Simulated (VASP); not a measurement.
# Ta2N (P-3m1) in VASP: further runs, part 9 of 9

VASP 6.6.1. The steps go on from the part before.

### Step 101. Equation of state, PBE, 13.21 Å³/atom

The input, INCAR:

```
SYSTEM = Ta2N
ADDGRID  = .FALSE.      
ALGO     = Normal         ! electronic algorithm
EDIFF    = 1E-7           ! SCF threshold, eV
ENCUT    = 520            ! plane-wave cutoff, eV
GGA      = PE             ! functional
ISIF     = 2              ! what is computed and relaxed
ISMEAR   = 0              ! smearing method
LASPH    = .TRUE.         ! aspherical terms in the spheres
LCHARG   = .FALSE.        ! write CHGCAR
LREAL    = .FALSE.        ! projectors in reciprocal space
LWAVE    = .FALSE.        ! write WAVECAR
NELM     = 100            ! most SCF steps
PREC     = Normal         ! precision mode
SIGMA    = 0.05           ! smearing width, eV
```

The input, KPOINTS:

```
k-points
0
G
  10 10 6
  0 0 0
```

The input, POSCAR:

```
Ta2N
1.0
    3.0814163106      0.0000000000      0.0000000000
   -1.5407081553      2.6685848045      0.0000000000
    0.0000000000      0.0000000000      4.8206473235
Ta N
2 1
Direct
    0.3333333333      0.6666666667      0.2547110000
    0.6666666667      0.3333333333      0.7452890000
    0.0000000000      0.0000000000      0.0000000000
```

Run with:

```console
$ cat potpaw_PBE.64/Ta_pv/POTCAR potpaw_PBE.64/N/POTCAR > POTCAR
$ mpirun -np 1 vasp_std > vasp.out
```

Wall time 35 s (1 thread of AMD EPYC 7R43 (Zen 3), shared host); peak memory 0.12 GiB.

The run converged, but some of its settings lie outside the range that counts as converged, so its numbers aren't taken as properties of the crystal.

What came out:

```
Free energy            : -34.3497 eV
Pressure               : 8.2 GPa
Largest force          : 0.224 eV/Å
Band gap on the k mesh : none (metal or under the smearing width)
```

### Step 102. Equation of state, PBE, 14.03 Å³/atom

INCAR is that of step 101.

KPOINTS is that of step 101.

The input, POSCAR:

```
Ta2N
1.0
    3.1436839215      0.0000000000      0.0000000000
   -1.5718419607      2.7225101374      0.0000000000
    0.0000000000      0.0000000000      4.9180603835
Ta N
2 1
Direct
    0.3333333333      0.6666666667      0.2547110000
    0.6666666667      0.3333333333      0.7452890000
    0.0000000000      0.0000000000      0.0000000000
```

Potentials or basis: VASP PAW PBE potentials, release 64 (Ta_pv, N).

Run with:

```console
$ cat potpaw_PBE.64/Ta_pv/POTCAR potpaw_PBE.64/N/POTCAR > POTCAR
$ mpirun -np 1 vasp_std > vasp.out
```

Wall time 34 s (1 thread of AMD EPYC 7R43 (Zen 3), shared host); peak memory 0.13 GiB.

The run converged, but some of its settings lie outside the range that counts as converged, so its numbers aren't taken as properties of the crystal.

Results:

| Property | Result |
| --- | --- |
| Free energy | -34.3412 eV |
| Pressure | -8.6 GPa |
| Largest force | 0.104 eV/Å |
| Band gap on the k mesh | none (metal or under the smearing width) |

### Step 103. Equation of state, PBE, 13.21 Å³/atom

Changes to INCAR since step 102:

```diff
@@ -10,6 +10,6 @@
 LCHARG   = .FALSE.        ! write CHGCAR
-LREAL    = .FALSE.        ! projectors in reciprocal space
+LREAL    = Auto         
 LWAVE    = .FALSE.        ! write WAVECAR
 NELM     = 100            ! most SCF steps
-PREC     = Normal         ! precision mode
+PREC     = Accurate       ! precision mode
 SIGMA    = 0.05           ! smearing width, eV
```

KPOINTS is that of step 102.

The input, POSCAR:

```
Ta2N
1.0
    3.0814163106      0.0000000000      0.0000000000
   -1.5407081553      2.6685848045      0.0000000000
    0.0000000000      0.0000000000      4.8206473235
Ta N
2 1
Direct
    0.3333333333      0.6666666667      0.2547110000
    0.6666666667      0.3333333333      0.7452890000
    0.0000000000      0.0000000000      0.0000000000
```

Run with:

```console
$ cat potpaw_PBE.64/Ta_pv/POTCAR potpaw_PBE.64/N/POTCAR > POTCAR
$ mpirun -np 1 vasp_std > vasp.out
```

It took 1.7 min on 1 thread of AMD EPYC 7R43 (Zen 3), shared host; peak memory 0.14 GiB.

The run converged, but some of its settings lie outside the range that counts as converged, so its numbers aren't taken as properties of the crystal.

What came out:

```
Free energy            : -34.3504 eV
Pressure               : 8.2 GPa
Largest force          : 0.228 eV/Å
Band gap on the k mesh : none (metal or under the smearing width)
```

### Step 104. Equation of state, PBE, 14.03 Å³/atom

INCAR is that of step 103.

KPOINTS is that of step 103.

The input, POSCAR:

```
Ta2N
1.0
    3.1436839215      0.0000000000      0.0000000000
   -1.5718419607      2.7225101374      0.0000000000
    0.0000000000      0.0000000000      4.9180603835
Ta N
2 1
Direct
    0.3333333333      0.6666666667      0.2547110000
    0.6666666667      0.3333333333      0.7452890000
    0.0000000000      0.0000000000      0.0000000000
```

Run with:

```console
$ cat potpaw_PBE.64/Ta_pv/POTCAR potpaw_PBE.64/N/POTCAR > POTCAR
$ mpirun -np 1 vasp_std > vasp.out
```

Run time: 1.7 min. Hardware: 1 thread of AMD EPYC 7R43 (Zen 3), shared host; peak memory 0.13 GiB.

The run converged, but some of its settings lie outside the range that counts as converged, so its numbers aren't taken as properties of the crystal.

What came out:

- Free energy: -34.3420 eV
- Pressure: -8.6 GPa
- Largest force: 0.105 eV/Å
- Band gap on the k mesh: none (metal or under the smearing width)

### Step 105. Equation of state, PBE, 13.21 Å³/atom

Changes to INCAR since step 104:

```diff
@@ -3,3 +3,3 @@
 ALGO     = Normal         ! electronic algorithm
-EDIFF    = 1E-7           ! SCF threshold, eV
+EDIFF    = 1E-5           ! SCF threshold, eV
 ENCUT    = 520            ! plane-wave cutoff, eV
@@ -10,3 +10,3 @@
 LCHARG   = .FALSE.        ! write CHGCAR
-LREAL    = Auto         
+LREAL    = .FALSE.        ! projectors in reciprocal space
 LWAVE    = .FALSE.        ! write WAVECAR
```

KPOINTS is that of step 104.

The input, POSCAR:

```
Ta2N
1.0
    3.0814163106      0.0000000000      0.0000000000
   -1.5407081553      2.6685848045      0.0000000000
    0.0000000000      0.0000000000      4.8206473235
Ta N
2 1
Direct
    0.3333333333      0.6666666667      0.2547110000
    0.6666666667      0.3333333333      0.7452890000
    0.0000000000      0.0000000000      0.0000000000
```

Potentials or basis: VASP PAW PBE potentials, release 64 (Ta_pv, N).

Run with:

```console
$ cat potpaw_PBE.64/Ta_pv/POTCAR potpaw_PBE.64/N/POTCAR > POTCAR
$ mpirun -np 1 vasp_std > vasp.out
```

It took 45 s on 1 thread of AMD EPYC 7R43 (Zen 3), shared host; peak memory 0.15 GiB.

The run converged, but some of its settings lie outside the range that counts as converged, so its numbers aren't taken as properties of the crystal.

Results:

| Item | Value |
| --- | --- |
| Free energy | -34.3497 eV |
| Pressure | 8.2 GPa |
| Largest force | 0.223 eV/Å |
| Band gap on the k mesh | none (metal or under the smearing width) |

### Step 106. Equation of state, PBE, 14.03 Å³/atom

INCAR is that of step 105.

KPOINTS is that of step 105.

The input, POSCAR:

```
Ta2N
1.0
    3.1436839215      0.0000000000      0.0000000000
   -1.5718419607      2.7225101374      0.0000000000
    0.0000000000      0.0000000000      4.9180603835
Ta N
2 1
Direct
    0.3333333333      0.6666666667      0.2547110000
    0.6666666667      0.3333333333      0.7452890000
    0.0000000000      0.0000000000      0.0000000000
```

Run with:

```console
$ cat potpaw_PBE.64/Ta_pv/POTCAR potpaw_PBE.64/N/POTCAR > POTCAR
$ mpirun -np 1 vasp_std > vasp.out
```

It took 63 s on 1 thread of AMD EPYC 7R43 (Zen 3), shared host; peak memory 0.15 GiB.

The run converged, but some of its settings lie outside the range that counts as converged, so its numbers aren't taken as properties of the crystal.

Results:

- Free energy: -34.3412 eV
- Pressure: -8.6 GPa
- Largest force: 0.105 eV/Å
- Band gap on the k mesh: none (metal or under the smearing width)

### Step 107. Equation of state, PBE, 13.21 Å³/atom

Changes to INCAR since step 106:

```diff
@@ -3,4 +3,4 @@
 ALGO     = Normal         ! electronic algorithm
-EDIFF    = 1E-5           ! SCF threshold, eV
-ENCUT    = 520            ! plane-wave cutoff, eV
+EDIFF    = 1E-7           ! SCF threshold, eV
+ENCUT    = 460            ! plane-wave cutoff, eV
 GGA      = PE             ! functional
```

The input, KPOINTS:

```
k-points
0
G
  12 12 7
  0 0 0
```

The input, POSCAR:

```
Ta2N
1.0
    3.0814163106      0.0000000000      0.0000000000
   -1.5407081553      2.6685848045      0.0000000000
    0.0000000000      0.0000000000      4.8206473235
Ta N
2 1
Direct
    0.3333333333      0.6666666667      0.2547110000
    0.6666666667      0.3333333333      0.7452890000
    0.0000000000      0.0000000000      0.0000000000
```

Run with:

```console
$ cat potpaw_PBE.64/Ta_pv/POTCAR potpaw_PBE.64/N/POTCAR > POTCAR
$ mpirun -np 1 vasp_std > vasp.out
```

Run time: 1.7 min. Hardware: 1 thread of AMD EPYC 7R43 (Zen 3), shared host; peak memory 0.16 GiB.

The run converged, but some of its settings lie outside the range that counts as converged, so its numbers aren't taken as properties of the crystal.

What came out:

```yaml
Free_energy: -34.3565 eV
Pressure: 7.8 GPa
Largest_force: 0.110 eV/Å
Band_gap_on_the_k_mesh: none (metal or under the smearing width)
```

Caveat: the cutoff is under 1.25 times the usual one of these potentials, so pressure, stress and relaxed cells hold a basis-set (Pulay) error.

### Step 108. Equation of state, PBE, 14.03 Å³/atom

INCAR is that of step 107.

KPOINTS is that of step 107.

The input, POSCAR:

```
Ta2N
1.0
    3.1436839215      0.0000000000      0.0000000000
   -1.5718419607      2.7225101374      0.0000000000
    0.0000000000      0.0000000000      4.9180603835
Ta N
2 1
Direct
    0.3333333333      0.6666666667      0.2547110000
    0.6666666667      0.3333333333      0.7452890000
    0.0000000000      0.0000000000      0.0000000000
```

Potentials or basis: VASP PAW PBE potentials, release 64 (Ta_pv, N).

Run with:

```console
$ cat potpaw_PBE.64/Ta_pv/POTCAR potpaw_PBE.64/N/POTCAR > POTCAR
$ mpirun -np 1 vasp_std > vasp.out
```

Run time: 75 s. Hardware: 1 thread of AMD EPYC 7R43 (Zen 3), shared host; peak memory 0.16 GiB.

These settings aren't checked as converged: the numbers below hold their error.

What came out:

* Free energy: -34.3474 eV
* Pressure: -8.9 GPa
* Largest force: 0.224 eV/Å
* Band gap on the k mesh: none (metal or under the smearing width)

Caveat: the cutoff is under 1.25 times the usual one of these potentials, so pressure, stress and relaxed cells hold a basis-set (Pulay) error.

### Step 109. Equation of state, PBE+D3(BJ), 12.73 Å³/atom (a relaxed cell with its volume scaled by 0.96)

The input, INCAR:

```
SYSTEM = Ta2N
ALGO = Fast
EDIFF = 1E-7
ENCUT = 520
GGA = PE
ISIF = 2
ISMEAR = -1
IVDW = 12
LASPH = .TRUE.
LCHARG = .FALSE.
LREAL = .FALSE.
LWAVE = .FALSE.
NELM = 100
PREC = Accurate
SIGMA = 0.05
```

The input, KPOINTS:

```
k-points
0
G
  8 8 6
  0 0 0
```

The input, POSCAR:

```
Ta2N                                    
1.0
    3.0361779488     -0.0000000000      0.0000000000
   -1.5180889744      2.6294072340     -0.0000000000
    0.0000000000     -0.0000000000      4.7846909656
  Ta              N             
     2     1
Direct
     0.3333333332999970    0.6666666667000030    0.2561959161449451
     0.6666666667000030    0.3333333332999970    0.7438040838550549
     0.0000000000000000    1.0000000000000000    0.0000000000000000
```

Run with:

```console
$ cat potpaw_PBE.64/Ta_pv/POTCAR potpaw_PBE.64/N/POTCAR > POTCAR
$ mpirun -np 1 vasp_std > vasp.out
```

Wall time 33 s (1 thread of Intel Xeon Platinum 8559C (Emerald Rapids), shared host); peak memory 0.18 GiB.

Results (log left out):

| Quantity | Value |
| --- | --- |
| Free energy | -35.8781 eV |
| Pressure | 13.3 GPa |
| Largest force | 0.249 eV/Å |
| Band gap on the k mesh | none (metal or under the smearing width) |
| Dispersion energy per atom | -0.551 eV |

Caveat: pairwise dispersion overbinds metals, which lowers pressure and volume.

### Step 110. Equation of state, PBE+D3(BJ), 13.00 Å³/atom (a relaxed cell with its volume scaled by 0.98)

INCAR is that of step 109.

KPOINTS is that of step 109.

The input, POSCAR:

```
Ta2N                                    
1.0
    3.0571177688     -0.0000000000      0.0000000000
   -1.5285588844      2.6475416501     -0.0000000000
    0.0000000000     -0.0000000000      4.8176898771
  Ta              N             
     2     1
Direct
     0.3333333332999970    0.6666666667000030    0.2561959161449451
     0.6666666667000030    0.3333333332999970    0.7438040838550549
     0.0000000000000000    1.0000000000000000    0.0000000000000000
```

Run with:

```console
$ cat potpaw_PBE.64/Ta_pv/POTCAR potpaw_PBE.64/N/POTCAR > POTCAR
$ mpirun -np 1 vasp_std > vasp.out
```

Run time: 34 s. Hardware: 1 thread of Intel Xeon Platinum 8559C (Emerald Rapids), shared host; peak memory 0.18 GiB.

The run converged. Its results:

| Property | Result |
| --- | --- |
| Free energy | -35.9269 eV |
| Pressure | 6.3 GPa |
| Largest force | 0.119 eV/Å |
| Band gap on the k mesh | none (metal or under the smearing width) |
| Dispersion energy per atom | -0.540 eV |

Caveat: pairwise dispersion overbinds metals, which lowers pressure and volume.

### Step 111. Equation of state, PBE+D3(BJ), 13.26 Å³/atom

INCAR is that of step 110.

KPOINTS is that of step 110.

The input, POSCAR:

```
Ta2N                                    
1.0
    3.0777745966     -0.0000000000      0.0000000000
   -1.5388872983      2.6654309877     -0.0000000000
    0.0000000000     -0.0000000000      4.8502428232
  Ta              N             
     2     1
Direct
     0.3333333332999970    0.6666666667000030    0.2561959161449451
     0.6666666667000030    0.3333333332999970    0.7438040838550549
     0.0000000000000000    1.0000000000000000    0.0000000000000000
```

Potentials or basis: VASP PAW PBE potentials, release 64 (Ta_pv, N).

Run with:

```console
$ cat potpaw_PBE.64/Ta_pv/POTCAR potpaw_PBE.64/N/POTCAR > POTCAR
$ mpirun -np 1 vasp_std > vasp.out
```

It took 39 s on 1 thread of Intel Xeon Platinum 8559C (Emerald Rapids), shared host; peak memory 0.18 GiB.

Results (log left out):

| Item | Value |
| --- | --- |
| Free energy | -35.9428 eV |
| Pressure | 0.0 GPa |
| Band gap on the k mesh | none (metal or under the smearing width) |
| Dispersion energy per atom | -0.528 eV |

Caveat: pairwise dispersion overbinds metals, which lowers pressure and volume.

### Step 112. Equation of state, PBE+D3(BJ), 13.53 Å³/atom (a relaxed cell with its volume scaled by 1.02)

INCAR is that of step 111.

KPOINTS is that of step 111.

The input, POSCAR:

```
Ta2N                                    
1.0
    3.0981578038     -0.0000000000      0.0000000000
   -1.5490789019      2.6830833630     -0.0000000000
    0.0000000000     -0.0000000000      4.8823645727
  Ta              N             
     2     1
Direct
     0.3333333332999970    0.6666666667000030    0.2561959161449451
     0.6666666667000030    0.3333333332999970    0.7438040838550549
     0.0000000000000000    1.0000000000000000    0.0000000000000000
```

Run with:

```console
$ cat potpaw_PBE.64/Ta_pv/POTCAR potpaw_PBE.64/N/POTCAR > POTCAR
$ mpirun -np 1 vasp_std > vasp.out
```

It took 36 s on 1 thread of Intel Xeon Platinum 8559C (Emerald Rapids), shared host; peak memory 0.18 GiB.

Results (log left out):

```
Free energy                : -35.9290 eV
Pressure                   : -5.6 GPa
Largest force              : 0.108 eV/Å
Band gap on the k mesh     : none (metal or under the smearing width)
Dispersion energy per atom : -0.518 eV
```

Caveat: pairwise dispersion overbinds metals, which lowers pressure and volume.

### Step 113. Equation of state, PBE+D3(BJ), 13.79 Å³/atom (a relaxed cell with its volume scaled by 1.04)

INCAR is that of step 112.

KPOINTS is that of step 112.

The input, POSCAR:

```
Ta2N                                    
1.0
    3.1182762753     -0.0000000000      0.0000000000
   -1.5591381377      2.7005064704     -0.0000000000
    0.0000000000     -0.0000000000      4.9140691271
  Ta              N             
     2     1
Direct
     0.3333333332999970    0.6666666667000030    0.2561959161449451
     0.6666666667000030    0.3333333332999970    0.7438040838550549
     0.0000000000000000    1.0000000000000000    0.0000000000000000
```

Run with:

```console
$ cat potpaw_PBE.64/Ta_pv/POTCAR potpaw_PBE.64/N/POTCAR > POTCAR
$ mpirun -np 1 vasp_std > vasp.out
```

Run time: 39 s. Hardware: 1 thread of Intel Xeon Platinum 8559C (Emerald Rapids), shared host; peak memory 0.19 GiB.

The run converged. Its results:

```yaml
Free_energy: -35.8886 eV
Pressure: -10.7 GPa
Largest_force: 0.205 eV/Å
Band_gap_on_the_k_mesh: none (metal or under the smearing width)
Dispersion_energy_per_atom: -0.507 eV
```

Caveat: pairwise dispersion overbinds metals, which lowers pressure and volume.

### Step 114. Equation of state, PBE+D3(BJ)

This run uses another cell than the first one, of 13.26 Å³/atom, 0.974 times its volume.

Potentials or basis: VASP PAW PBE potentials, release 64 (Ta_pv, N).

No new run: the results of the series are fitted here.

What came out:

- Equilibrium volume: 13.27 Å³/atom
- Bulk modulus at fixed shape and positions: 297 GPa
- Pressure derivative of the bulk modulus: 4.4 (rough: it moves with the points fitted)

Energy against volume, from the lowest point:
| volume (Å³/atom) | energy (meV/atom) |
| --- | --- |
| 12.733 | 21.55 |
| 12.998 | 5.28 |
| 13.263 | 0.00 |
| 13.528 | 4.59 |
| 13.794 | 18.05 |

Caveat: the cell was scaled at fixed shape and fractional positions, which overstates the stiffness of a crystal with free parameters, most of all of layers and chains. Spin-orbit coupling is left out, which matters for the levels of Ta.

### Step 115. The reference run

An earlier run on the cell as given: functional PBE; potentials or basis VASP PAW PBE potentials, release 64 (Ta_pv, N); cutoff 520 eV; k mesh 10 × 10 × 6; occupations fermi-dirac, width 0.05 eV; no spin polarisation.

* Pressure: -0.8 GPa
* Largest force: 0.027 eV/Å
* Band gap on the k mesh: none (metal or under the smearing width)

### Step 116. The runs side by side

```tsv
task	level	potentials or basis	cell	k mesh	cutoff (eV)	smearing	grid for exact exchange (PRECFOCK)	exchange at q = 0	ladder	mesh quality	gap on the mesh (eV)	pressure (GPa)	largest force (eV/Å)
density of states	PBE0+D3	VASP PAW PBE potentials, release 64 (Ta_pv, N_s)	P-3m1, 13.62 Å³/atom	5 × 5 × 3	400	tetrahedron	Normal	default	-	coarse	none	-15.7	0.81
equation of state	PBE+D3(BJ)	VASP PAW PBE potentials, release 64 (Ta_pv, N)	P-3m1, 13.26 Å³/atom	8 × 8 × 6	520	fermi-dirac 0.05 eV	-	-	gaps	not flagged	-	-	-
single point	PBE	VASP PAW PBE potentials, release 64 (Ta_pv, N)	P-3m1, 13.62 Å³/atom	10 × 10 × 6	520	fermi-dirac 0.05 eV	-	-	-	not flagged	none	-0.8	0.03
```

Alike in all rows: no spin polarisation.

Caveats: some runs use coarse meshes; so large a pressure means that the cell lies far from this level's equilibrium, or that cutoff or potentials fall short (some runs); the potentials were made for another functional, which shifts forces and pressure (some runs); pairwise dispersion overbinds metals, which lowers pressure and volume (some runs); tetrahedron occupations give inexact forces and stress in metals (some runs); the cell was scaled at fixed shape and fractional positions, which overstates the stiffness of a crystal with free parameters, most of all of layers and chains (some runs).

Absolute energies hang on the potentials; compare differences alone.
